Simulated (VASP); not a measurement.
# Na (P6_3/mmc) in VASP: vibrations by perturbation theory with PBE

Aim: the vibrations by perturbation theory of Na with PBE.

All numbers are computed with VASP 6.6.1; they aren't measurements. Logs are shortened: lines on timing, memory, paths and dates and some standing lists are left out, and cuts for length are marked.

## Step 1: The cell of the first run

The structure is hexagonal, space group P6_3/mmc (No. 194). The conventional cell has a = 3.745 Å, b = 3.745 Å, c = 6.103 Å, α = 90.00°, β = 90.00°, γ = 120.00°. Na (site symmetry -6m2) has 12 Na at 3.74 Å within 4.9 Å.

This isn't the form of Na at room conditions, which is bcc.

## Step 2: Vibrations by perturbation theory, PBE

Contents of INCAR:

```
PREC = Accurate
ENCUT = 520
EDIFF = 1E-8
ISMEAR = 0
SIGMA = 0.15
LREAL = F
LASPH = T
NELM = 100
ALGO = Normal
ISIF = 2
LWAVE = F
LCHARG = T
GGA = PE
IBRION = 8
NSW = 1
```

Contents of KPOINTS:

```
regular mesh
0
Gamma
  15 15 8
```

Contents of POSCAR:

```
Na
1.0
    3.7449956804      0.0000000000      0.0000000000
   -1.8724978402      3.2432613963      0.0000000000
    0.0000000000      0.0000000000      6.1030356778
Na
2
Direct
    0.3333333333      0.6666666667      0.2500000000
    0.6666666667      0.3333333333      0.7500000000
```

Potentials or basis: VASP PAW PBE potentials, release 64 (Na_pv).

Launch:

```bash
$ cat potpaw_PBE.64/Na_pv/POTCAR > POTCAR
$ mpirun -np 1 vasp_std > vasp.out
```

OUTCAR:

```text
PREC = Accurate
   ENCUT = 520
   EDIFF = 1E-8
   ISMEAR = 0
   LREAL = F
   LASPH = T
   NELM = 100
   ISIF = 2
   GGA = PE
   IBRION = 8
   NSW = 1

 ion  position               nearest neighbor table
   1  0.333  0.667  0.250-
   2  0.667  0.333  0.750-

  LATTYP: Found a hexagonal cell.
 ALAT       =     3.7449956804
 C/A-ratio  =     1.6296509258

  Lattice vectors:

 A1 = (   3.7449956804,   0.0000000000,   0.0000000000)
 A2 = (  -1.8724978402,   3.2432613963,   0.0000000000)
 A3 = (   0.0000000000,   0.0000000000,   6.1030356778)

Analysis of symmetry for initial positions (statically):
=====================================================================
 Subroutine PRICEL returns:
 Original cell was already a primitive cell.

 Routine SETGRP: Setting up the symmetry group for a
 hexagonal supercell.

 Subroutine GETGRP returns: Found 24 space group operations
 (whereof 12 operations were pure point group operations)
 out of a pool of 24 trial point group operations.

The static configuration has the point symmetry D_3d.
 The point group associated with its full space group is D_6h.

Analysis of symmetry for dynamics (positions and initial velocities):
=====================================================================
 Subroutine PRICEL returns:
 Original cell was already a primitive cell.

 Routine SETGRP: Setting up the symmetry group for a
 hexagonal supercell.

 Subroutine GETGRP returns: Found 24 space group operations
 (whereof 12 operations were pure point group operations)
 out of a pool of 24 trial point group operations.

The dynamic configuration has the point symmetry D_3d.
 The point group associated with its full space group is D_6h.

 Subroutine INISYM returns: Found 24 space group operations
 (whereof 12 operations are pure point group operations),
 and found     1 'primitive' translations

----------------------------------------------------------------------------------------

                                     Primitive cell

  volume of cell :      74.1275

  direct lattice vectors                    reciprocal lattice vectors
     3.744995680  0.000000000  0.000000000     0.267023005  0.154165804  0.000000000
    -1.872497840  3.243261396  0.000000000     0.000000000  0.308331608  0.000000000
     0.000000000  0.000000000  6.103035678     0.000000000  0.000000000  0.163852884

  length of vectors
     3.744995680  3.744995680  6.103035678     0.308331608  0.308331608  0.163852884

  position of ions in fractional coordinates (direct lattice)
     0.333333333  0.666666667  0.250000000
     0.666666667  0.333333333  0.750000000

  ion indices of the primitive-cell ions
   primitive index   ion index
                 1           1
                 2           2

----------------------------------------------------------------------------------------

 KPOINTS: regular mesh

Automatic generation of k-mesh.
 Grid dimensions read from file:
 generate k-points for:   15   15    8

 Generating k-lattice:

  Cartesian coordinates                     Fractional coordinates (reciprocal lattice)
     0.017801534  0.010277720  0.000000000     0.066666667  0.000000000  0.000000000
     0.000000000  0.020555441  0.000000000     0.000000000  0.066666667  0.000000000
     0.000000000  0.000000000  0.020481611     0.000000000  0.000000000  0.125000000

  Length of vectors
     0.020555441  0.020555441  0.020481611

  Shift w.r.t. Gamma in fractional coordinates (k-lattice)
     0.000000000  0.000000000  0.000000000

 Subroutine IBZKPT returns following result:
 ===========================================

 Found    135 irreducible k-points:

 Following reciprocal coordinates:
            Coordinates               Weight
  0.000000  0.000000  0.000000      1.000000
  0.066667  0.000000  0.000000      6.000000
  0.133333  0.000000  0.000000      6.000000
  0.200000  0.000000  0.000000      6.000000
  0.266667  0.000000  0.000000      6.000000
  0.333333  0.000000  0.000000      6.000000
[... 16 lines left out ...]
  0.333333  0.200000  0.000000     12.000000
  0.400000  0.200000  0.000000      6.000000
 [... further k-points ...]
   k-points           NKPTS =    135   k-points in BZ     NKDIM =    135   number of bands    NBANDS=     11
   number of dos      NEDOS =    301   number of ions     NIONS =      2
[... 19 lines left out ...]
   NSW    =      1    number of steps for IOM
   IBRION =      8    ionic relax: 0-MD 1-quasi-New 2-CG
   NFREE  =      0    steps in history (QN), initial steepest desc. (CG)
   ISIF   =      2    stress and relaxation
   ISYM   =      2    0-nonsym 1-usesym 2-fastsym
   POTIM  = 0.5000    time-step for ionic-motion
   TEBEG  =    0.0;   TEEND  =   0.0 temperature during run
   PSTRESS=    0.0 pullay stress
   NELECT =      14.0000    total number of electrons
   NUPDOWN=      -1.0000    fix difference up-down
   EMIN   =  10.00;   EMAX   =-10.00  energy-range for DOS
   EFERMI =   0.00;   METHOD = LEGACY
   ISMEAR =     0;   SIGMA  =   0.15  broadening in eV -4-tet -1-fermi 0-gaus
   EFERMI_NEDOS =   21; number of points for ismear=-14 and -15
   IALGO  =     38    algorithm
   IMIX   =      4    mixing-type and parameters
     AMIX     =   0.40;   BMIX     =  1.00
     AMIX_MAG =   1.60;   BMIX_MAG =  1.00
  volume/ion in A,a.u.               =      37.06       250.12
  Fermi-wavevector in a.u.,A,eV,Ry     =   0.939271  1.774966 12.003479  0.882231
  Thomas-Fermi vector in A             =   2.066567
   LORBIT       =      0    0 simple, 1 ext, 2 COOP (PROOUT), +10 PAW based schemes
   GGA     = PE    functional components
   LHFCALC =     F    Hartree Fock is set to
   AEXX    =    0.0000 exact exchange contribution
   IVDW    =     0    specifies the selected vdW correction
   LEPSILON=     F    determine dielectric tensor
   LRPA    =     F    only Hartree local field effects (RPA)
 non-spin polarized calculation
 Gauss-broadening in eV      SIGMA  =   0.15
  energy-cutoff  :      520.00
  volume of cell :       74.13
 maximum number of plane-waves:      2016
 NGX is ok and might be reduce to    28
   NGX = 13   NGY = 13   NGZ = 23

--------------------------------------- Ionic step        1  -------------------------------------------

 number of electron      14.0000001 magnetization

 Free energy of the ion-electron system (eV)
  ---------------------------------------------------
  ext. energy  EPLUGINS =         0.00000000
  ---------------------------------------------------
  free energy    TOTEN  =        -2.62721129 eV

  energy without entropy =       -2.61506692  energy(sigma->0) =       -2.62113911

 E-fermi :   0.3408     XC(G=0):  -6.5021

 val. band max:        0.3354346646   @ k =   0.0667   0.0667   0.1250
 cond. band min:       0.3450959121   @ k =   0.2667   0.0000   0.2500
 fundamental gap:      0.0096612475
 Fermi energy:         0.3408132543

 k-point     1 :       0.0000    0.0000    0.0000
  band No.  band energies     occupation
      1     -24.6020      2.00000
      2     -24.5720      2.00000
      3     -24.5720      2.00000
      4     -24.5670      2.00000
      5     -24.5670      2.00000
      6     -24.5669      2.00000
      7      -2.9503      2.00000
      8       0.8932      0.00000
      9       1.3017      0.00000
     10      10.2934      0.00000
     11      10.2935      0.00000
[... 309 lines left out ...]
 k-point    24 :       0.4000    0.2000    0.0000
  band No.  band energies     occupation
      1     -24.5957      2.00000
      2     -24.5903      2.00000
      3     -24.5848      2.00000
      4     -24.5841      2.00000
      5     -24.5778      2.00000
      6     -24.5771      2.00000
      7       0.9703      0.00000
      8       1.1026      0.00000
      9       3.6099      0.00000
     10       4.6007      0.00000
     11       4.6023      0.00000

 [... further k-points ...]
[... 5 lines left out ...]
  --------------------------------------------------------------------------------------
  -------------------------------------------------------------------------------------
  Total        0.0058805      0.0058805     -0.0024749      0.0000000     -0.0000000      0.0000000
  in kB        0.1271001      0.1271001     -0.0534914      0.0000000     -0.0000000      0.0000000
  external PRESSURE =       0.0669029 kB  Pullay stress =       0.0000000 kB

 VOLUME and BASIS-vectors are now :
 -----------------------------------------------------------------------------
  energy-cutoff  :      520.00
  volume of cell :       74.13
      direct lattice vectors                 reciprocal lattice vectors
     3.744995680  0.000000000  0.000000000     0.267023005  0.154165804  0.000000000
    -1.872497840  3.243261396  0.000000000     0.000000000  0.308331608  0.000000000
     0.000000000  0.000000000  6.103035678     0.000000000  0.000000000  0.163852884

 POSITION                                       TOTAL-FORCE (eV/Angst)
 -----------------------------------------------------------------------------------
     -0.00000      2.16217      1.52576         0.000000     -0.000000      0.000000
      1.87250      1.08109      4.57728        -0.000000      0.000000      0.000000
 -----------------------------------------------------------------------------------
    total drift:                               -0.000000      0.000000     -0.000000

  FREE ENERGIE OF THE ION-ELECTRON SYSTEM (eV)
  ---------------------------------------------------
  free  energy   TOTEN  =        -2.6272112914 eV

  energy  without entropy=       -2.6150669189  energy(sigma->0) =       -2.62113911

[... ionic steps 2 to 3 ...]

--------------------------------------- Ionic step        4  -------------------------------------------

------------------------ aborting loop because EDIFF is reached ----------------------------------------

[... ionic steps 5 to 5 ...]

--------------------------------------- Ionic step        6  -------------------------------------------

 Free energy of the ion-electron system (eV)
  ---------------------------------------------------
  ---------------------------------------------------
  free energy    TOTEN  =        -0.16349811 eV

  energy without entropy =       -0.16349811

------------------------ aborting loop because EDIFF is reached ----------------------------------------

 INTERNAL STRAIN TENSOR  FOR ION    1  DIRECTION 3   (eV/Angst):
 -----------------------------------------------------------------------------
     0.00003  0.00000  0.00000
     0.00000  0.00003  0.00000
     0.00000 -0.00000 -0.00019

 INTERNAL STRAIN TENSOR FOR ION    2 for displacements in x,y,z  (eV/Angst):
          X           Y           Z          XY          YZ          ZX
  --------------------------------------------------------------------------------
  x     0.00000    -0.00000     0.00000     0.36293     0.00000     0.00000
  y     0.36293    -0.36293     0.00000    -0.00000     0.00000     0.00000
  z     0.00000     0.00000     0.00000     0.00000     0.00000     0.00000

 SECOND DERIVATIVES (NOT SYMMETRIZED)
 ------------------------------------
               1X          1Y          1Z          2X          2Y          2Z
  1X    -0.139056   -0.000000    0.000000    0.139056    0.000000    0.000000
  1Y     0.000000   -0.139056    0.000000   -0.000000    0.139056    0.000000
  1Z     0.000000    0.000000   -0.700165    0.000000   -0.000000    0.700165
  2X     0.139056    0.000000    0.000000   -0.139056   -0.000000    0.000000
  2Y    -0.000000    0.139056    0.000000    0.000000   -0.139056    0.000000
  2Z     0.000000   -0.000000    0.700165    0.000000    0.000000   -0.700165

 Eigenvectors and eigenvalues of the dynamical matrix
 ----------------------------------------------------

   1 f  =    3.858305 THz    24.242447 2PiTHz  128.699208 cm-1    15.956661 meV
             X         Y         Z           dx          dy          dz
     -0.000000  2.162174  1.525759    -0.000000    0.000000    0.707107
      1.872498  1.081087  4.577277     0.000000   -0.000000   -0.707107
[... 11 lines left out ...]
   4 f  =    0.000000 THz     0.000000 2PiTHz    0.000001 cm-1     0.000000 meV
             X         Y         Z           dx          dy          dz
     -0.000000  2.162174  1.525759    -0.703184   -0.074046    0.007039
      1.872498  1.081087  4.577277    -0.703184   -0.074046    0.007039

   5 f/i=    0.000000 THz     0.000000 2PiTHz    0.000001 cm-1     0.000000 meV
             X         Y         Z           dx          dy          dz
     -0.000000  2.162174  1.525759     0.070863   -0.646594    0.277299
      1.872498  1.081087  4.577277     0.070863   -0.646594    0.277299

   6 f/i=    0.000000 THz     0.000000 2PiTHz    0.000001 cm-1     0.000000 meV
             X         Y         Z           dx          dy          dz
     -0.000000  2.162174  1.525759    -0.022601    0.276466    0.650427
      1.872498  1.081087  4.577277    -0.022601    0.276466    0.650427

--------------------------------------------------------------------------------------------------------

 ELASTIC MODULI CONTR FROM IONIC RELAXATION (kBar)
 Direction    XX          YY          ZZ          XY          YZ          ZX
 --------------------------------------------------------------------------------
 XX         -20.4734     20.4734      0.0000     -0.0000      0.0000      0.0000
 YY          20.4734    -20.4734      0.0000      0.0000      0.0000      0.0000
 ZZ           0.0000      0.0000      0.0000      0.0000      0.0000      0.0000
 XY          -0.0000      0.0000      0.0000    -20.4734      0.0000      0.0000
 YZ           0.0000      0.0000      0.0000      0.0000      0.0000      0.0000
 ZX           0.0000      0.0000      0.0000      0.0000      0.0000      0.0000
 --------------------------------------------------------------------------------
```

It took 7.7 min on 1 thread of Intel Xeon 6975P-C (Granite Rapids), shared host; peak memory 0.86 GiB.

What came out:

```yaml
Highest_phonon_frequency_at_Γ: 129 cm⁻¹
```

Phonon frequencies in cm⁻¹ (negative: imaginary):
| q point | frequencies |
| --- | --- |
| (0.000, 0.000, 0.000) | 0 0 0 57 57 129 |
